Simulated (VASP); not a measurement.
# TaRu (Cmmm) in VASP: notebook

TaRu is run at these levels: PBEsol; tasks: single point.

Everything below comes from runs of VASP 6.6.1. Logs are shortened: lines on timing, memory, paths and dates and some standing lists are left out, and cuts for length are marked.

## (1) The cell of the first run

The structure is orthorhombic, space group Cmmm (No. 65). The conventional cell has a = 3.044 Å, b = 4.309 Å, c = 4.495 Å, α = 90.00°, β = 90.00°, γ = 90.00°. Ta (site symmetry mmm) has 6 Ta at 2.64 to 3.04 Å and 8 Ru at 2.71 to 3.11 Å within 3.5 Å. Ru (site symmetry mmm) has 6 Ru at 2.64 to 3.04 Å and 8 Ta at 2.71 to 3.11 Å within 3.5 Å.

## (2) Single point, PBEsol (strain -0.080 along x and y, +0.080 along z)

Input file INCAR:

```
ALGO     = Fast           # electronic algorithm
EDIFF    = 1E-6           # SCF threshold, eV
ENCUT    = 520            # plane-wave cutoff, eV
GGA      = PS             # functional
ISIF     = 2              # what is computed and relaxed
ISMEAR   = 0              # smearing method
LASPH    = True           # aspherical terms in the spheres
LCHARG   = False          # write CHGCAR
LREAL    = False          # projectors in reciprocal space
LWAVE    = False          # write WAVECAR
NBANDS   = 20             # bands
NELM     = 80             # most SCF steps
PREC     = Accurate       # precision mode
SIGMA    = 0.15           # smearing width, eV
```

Input file KPOINTS:

```
k-points
0
Gamma
  18 18 12
```

Input file POSCAR:

```
TaRu
1.0
    1.5217922400     -2.1542839600      0.0000000000
    1.5217922400      2.1542839600      0.0000000000
    0.0000000000      0.0000000000      4.4954168400
Ta Ru
1 1
Direct
    0.5000000000      0.5000000000      0.5000000000
    0.0000000000      0.0000000000      0.0000000000
```

Potentials or basis: VASP PAW PBE potentials, release 64 (Ta_pv, Ru_pv).

The run is started by

```console
$ cat potpaw_PBE.64/Ta_pv/POTCAR potpaw_PBE.64/Ru_pv/POTCAR > POTCAR
$ mpirun -np 1 vasp_std > vasp.out
```

OUTCAR:

```text
EDIFF = 1E-6
   ENCUT = 520
   GGA = PS
   ISIF = 2
   ISMEAR = 0
   LASPH = True
   LREAL = False
   NELM = 80
   PREC = Accurate

 ion  position               nearest neighbor table
   1  0.500  0.500  0.500-   2 2.71   2 2.71   2 2.71   2 2.71   2 3.11   2 3.11   2 3.11   2 3.11

   2  0.000  0.000  0.000-   1 2.71   1 2.71   1 2.71   1 2.71   1 3.11   1 3.11   1 3.11   1 3.11

  LATTYP: Found a base centered orthorhombic cell.
 ALAT       =     3.0435844800
 B/A-ratio  =     1.4156229105
 C/A-ratio  =     1.4770139845

  Lattice vectors:

 A1 = (   1.5217922400,  -2.1542839600,   0.0000000000)
 A2 = (   1.5217922400,   2.1542839600,   0.0000000000)
 A3 = (   0.0000000000,   0.0000000000,   4.4954168400)

Analysis of symmetry for initial positions (statically):
=====================================================================
 Subroutine PRICEL returns:
 Original cell was already a primitive cell.

 Routine SETGRP: Setting up the symmetry group for a
 base centered orthorhombic supercell.

 Subroutine GETGRP returns: Found  8 space group operations
 (whereof  8 operations were pure point group operations)
 out of a pool of  8 trial point group operations.

The static configuration has the point symmetry D_2h.

Analysis of symmetry for dynamics (positions and initial velocities):
=====================================================================
 Subroutine PRICEL returns:
 Original cell was already a primitive cell.

 Routine SETGRP: Setting up the symmetry group for a
 base centered orthorhombic supercell.

 Subroutine GETGRP returns: Found  8 space group operations
 (whereof  8 operations were pure point group operations)
 out of a pool of  8 trial point group operations.

The dynamic configuration has the point symmetry D_2h.

 Subroutine INISYM returns: Found  8 space group operations
 (whereof  8 operations are pure point group operations),
 and found     1 'primitive' translations

----------------------------------------------------------------------------------------

                                     Primitive cell

  volume of cell :      29.4753

  direct lattice vectors                    reciprocal lattice vectors
     1.521792240 -2.154283960  0.000000000     0.328559962 -0.232095680  0.000000000
     1.521792240  2.154283960  0.000000000     0.328559962  0.232095680  0.000000000
     0.000000000  0.000000000  4.495416840     0.000000000  0.000000000  0.222448782

  length of vectors
     2.637572938  2.637572938  4.495416840     0.402268633  0.402268633  0.222448782

  position of ions in fractional coordinates (direct lattice)
     0.500000000  0.500000000  0.500000000
     0.000000000  0.000000000  0.000000000

  ion indices of the primitive-cell ions
   primitive index   ion index
                 1           1
                 2           2

----------------------------------------------------------------------------------------

 KPOINTS: k-points

Automatic generation of k-mesh.
 Grid dimensions read from file:
 generate k-points for:   18   18   12

 Generating k-lattice:

  Cartesian coordinates                     Fractional coordinates (reciprocal lattice)
     0.018253331 -0.012894204  0.000000000     0.055555556  0.000000000  0.000000000
     0.018253331  0.012894204  0.000000000     0.000000000  0.055555556  0.000000000
     0.000000000  0.000000000  0.018537398     0.000000000  0.000000000  0.083333333

  Length of vectors
     0.022348257  0.022348257  0.018537398

  Shift w.r.t. Gamma in fractional coordinates (k-lattice)
     0.000000000  0.000000000  0.000000000

 Subroutine IBZKPT returns following result:
 ===========================================

 Found    637 irreducible k-points:

 Following reciprocal coordinates:
            Coordinates               Weight
  0.000000  0.000000  0.000000      1.000000
  0.055556  0.000000  0.000000      4.000000
  0.111111  0.000000  0.000000      4.000000
  0.166667  0.000000  0.000000      4.000000
  0.222222  0.000000  0.000000      4.000000
  0.277778  0.000000  0.000000      4.000000
[... 16 lines left out ...]
 -0.277778  0.055556  0.000000      4.000000
 -0.222222  0.055556  0.000000      4.000000
 [... further k-points ...]
   k-points           NKPTS =    637   k-points in BZ     NKDIM =    637   number of bands    NBANDS=     20
   number of dos      NEDOS =    301   number of ions     NIONS =      2
   total plane-waves  NPLWV =  14400
   dimension x,y,z NGX =    20 NGY =   20 NGZ =   36
   dimension x,y,z NGXF=    40 NGYF=   40 NGZF=   72
   ions per type =               1   1
   NGX,Y,Z   is equivalent  to a cutoff of  12.61, 12.61, 13.31 a.u.
   NGXF,Y,Z  is equivalent  to a cutoff of  25.21, 25.21, 26.63 a.u.
 SYSTEM =  unknown system
   PREC   = accura    normal or accurate (medium, high low for compatibility)
   ISTART =      0    job   : 0-new  1-cont  2-samecut
   ICHARG =      2    charge: 1-file 2-atom 10-const
   ISPIN  =      1    spin polarized calculation?
   LNONCOLLINEAR =      F non collinear calculations
   LSORBIT =      F    spin-orbit coupling
   LASPH  =      T    aspherical Exc in radial PAW
   ENCUT  =  520.0 eV  38.22 Ry    6.18 a.u.   4.90  4.90  8.36*2*pi/ulx,y,z
   NELM   =     80;   NELMIN=  2; NELMDL= -5     # of ELM steps
   EDIFF  = 0.1E-05   stopping-criterion for ELM
   LREAL  =      F    real-space projection
   EDIFFG = 0.1E-04   stopping-criterion for IOM
   NSW    =      0    number of steps for IOM
   IBRION =     -1    ionic relax: 0-MD 1-quasi-New 2-CG
   NFREE  =      0    steps in history (QN), initial steepest desc. (CG)
   ISIF   =      2    stress and relaxation
   ISYM   =      2    0-nonsym 1-usesym 2-fastsym
   POTIM  = 0.5000    time-step for ionic-motion
   TEBEG  =    0.0;   TEEND  =   0.0 temperature during run
   PSTRESS=    0.0 pullay stress
   NELECT =      25.0000    total number of electrons
   NUPDOWN=      -1.0000    fix difference up-down
   EMIN   =  10.00;   EMAX   =-10.00  energy-range for DOS
   EFERMI =   0.00;   METHOD = LEGACY
   ISMEAR =     0;   SIGMA  =   0.15  broadening in eV -4-tet -1-fermi 0-gaus
   EFERMI_NEDOS =   21; number of points for ismear=-14 and -15
   IALGO  =     68    algorithm
   IMIX   =      4    mixing-type and parameters
     AMIX     =   0.40;   BMIX     =  1.00
     AMIX_MAG =   1.60;   BMIX_MAG =  1.00
  volume/ion in A,a.u.               =      14.74        99.45
  Fermi-wavevector in a.u.,A,eV,Ry     =   1.549656  2.928426 32.673505  2.401435
  Thomas-Fermi vector in A             =   2.654432
   LORBIT       =      0    0 simple, 1 ext, 2 COOP (PROOUT), +10 PAW based schemes
   GGA     = PS    functional components
   LHFCALC =     F    Hartree Fock is set to
   AEXX    =    0.0000 exact exchange contribution
   IVDW    =     0    specifies the selected vdW correction
   LEPSILON=     F    determine dielectric tensor
   LRPA    =     F    only Hartree local field effects (RPA)
 non-spin polarized calculation
 RMM-DIIS sequential band-by-band and
 Gauss-broadening in eV      SIGMA  =   0.15
  energy-cutoff  :      520.00
  volume of cell :       29.48
 maximum number of plane-waves:       810
   NGX =  9   NGY =  9   NGZ = 17

 number of electron      24.9999991 magnetization

 Free energy of the ion-electron system (eV)
  ---------------------------------------------------
  ext. energy  EPLUGINS =         0.00000000
  ---------------------------------------------------
  free energy    TOTEN  =       -22.66818960 eV

  energy without entropy =      -22.64084339  energy(sigma->0) =      -22.65451650

 E-fermi :   9.6429     XC(G=0): -13.7888

 val. band max:        9.6409909898   @ k =   0.0556   0.0556   0.0833
 cond. band min:       9.6431159732   @ k =   0.5000   0.0556   0.3333
 fundamental gap:      0.0021249833
 Fermi energy:         9.6429253050

 k-point     1 :       0.0000    0.0000    0.0000
  band No.  band energies     occupation
      1     -33.2237      2.00000
      2     -32.9514      2.00000
      3     -32.7492      2.00000
      4     -24.6017      2.00000
      5     -23.7325      2.00000
      6     -23.4283      2.00000
[... 12 lines left out ...]
     19      20.9811      0.00000
     20      22.8402      0.00000

 k-point     2 :       0.0556    0.0000    0.0000
  band No.  band energies     occupation
      1     -33.2203      2.00000
      2     -32.9622      2.00000
      3     -32.7611      2.00000
      4     -24.5964      2.00000
      5     -23.7649      2.00000
      6     -23.4585      2.00000
[... 12 lines left out ...]
     19      20.8921      0.00000
     20      23.0591      0.00000

 k-point     3 :       0.1111    0.0000    0.0000
  band No.  band energies     occupation
      1     -33.2102      2.00000
      2     -32.9995      2.00000
      3     -32.7891      2.00000
      4     -24.5814      2.00000
      5     -23.8836      2.00000
      6     -23.5173      2.00000
[... 12 lines left out ...]
     19      20.6342      0.00000
     20      23.5602      0.00000

 k-point     4 :       0.1667    0.0000    0.0000
  band No.  band energies     occupation
      1     -33.1949      2.00000
      2     -33.0710      2.00000
      3     -32.8168      2.00000
      4     -24.5583      2.00000
      5     -24.1040      2.00000
      6     -23.5617      2.00000
[... 12 lines left out ...]
     19      20.1491      0.00000
     20      20.2919      0.00000

 k-point     5 :       0.2222    0.0000    0.0000
  band No.  band energies     occupation
      1     -33.1759      2.00000
      2     -33.1718      2.00000
      3     -32.8362      2.00000
      4     -24.5298      2.00000
      5     -24.3889      2.00000
      6     -23.5905      2.00000
[... 12 lines left out ...]
     19      19.7733      0.00000
     20      23.2696      0.00000
[... 353 lines left out ...]
      6     -23.6654      2.00000
[... 12 lines left out ...]
     19      20.3987      0.00000
     20      21.2059      0.00000

 k-point    22 :      -0.3333    0.0556    0.0000
  band No.  band energies     occupation
      1     -33.3770      2.00000
      2     -33.1397      2.00000
      3     -32.8691      2.00000
      4     -24.9195      2.00000
      5     -24.4646      2.00000
      6     -23.6480      2.00000
[... 12 lines left out ...]
     19      20.0412      0.00000
     20      21.6458      0.00000

 k-point    23 :      -0.2778    0.0556    0.0000
  band No.  band energies     occupation
      1     -33.2657      2.00000
      2     -33.1591      2.00000
      3     -32.8614      2.00000
      4     -24.6375      2.00000
      5     -24.4936      2.00000
      6     -23.6319      2.00000
[... 12 lines left out ...]
     19      19.6391      0.00000
     20      22.8740      0.00000

 k-point    24 :      -0.2222    0.0556    0.0000
  band No.  band energies     occupation
      1     -33.1789      2.00000
      2     -33.1508      2.00000
      3     -32.8514      2.00000
      4     -24.5243      2.00000
      5     -24.3335      2.00000
      6     -23.6176      2.00000
[... 12 lines left out ...]
     19      20.0458      0.00000
     20      20.2211      0.00000

 [... further k-points ...]
[... 5 lines left out ...]
  --------------------------------------------------------------------------------------
  -------------------------------------------------------------------------------------
  Total        2.8370570      5.6716461     -0.7505953      0.0000000      0.0000000      0.0000000
  in kB      154.2127791    308.2914143    -40.7998095      0.0000000      0.0000000      0.0000000
  external PRESSURE =     140.5681280 kB  Pullay stress =       0.0000000 kB

 VOLUME and BASIS-vectors are now :
 -----------------------------------------------------------------------------
  energy-cutoff  :      520.00
  volume of cell :       29.48
      direct lattice vectors                 reciprocal lattice vectors
     1.521792240 -2.154283960  0.000000000     0.328559962 -0.232095680  0.000000000
     1.521792240  2.154283960  0.000000000     0.328559962  0.232095680  0.000000000
     0.000000000  0.000000000  4.495416840     0.000000000  0.000000000  0.222448782

 POSITION                                       TOTAL-FORCE (eV/Angst)
 -----------------------------------------------------------------------------------
      1.52179      0.00000      2.24771         0.000000     -0.000000      0.000000
      0.00000      0.00000      0.00000        -0.000000      0.000000      0.000000
 -----------------------------------------------------------------------------------
    total drift:                                0.000000      0.000000      0.000000

  FREE ENERGIE OF THE ION-ELECTRON SYSTEM (eV)
  ---------------------------------------------------
  free  energy   TOTEN  =       -22.6681896023 eV

  energy  without entropy=      -22.6408433914  energy(sigma->0) =      -22.65451650
```

It took 8.4 min on 1 thread of Intel Xeon 8259CL, shared host; peak memory 0.46 GiB.

What came out:

* Free energy: -22.6682 eV
* Pressure: 14.1 GPa
* Band gap on the k mesh: zero (an odd number of electrons rules out a gap without spin polarisation)

Caveat: the cell differs from its parent crystal (strain -0.080 along x and y, +0.080 along z); the stress differs along the axes, from -4 to 31 GPa; the PAW data sets were made with another functional, which shifts forces and pressure a little; spin-orbit coupling is left out, which moves the levels of the heavy elements.

(Continued in part 2 of 2.)
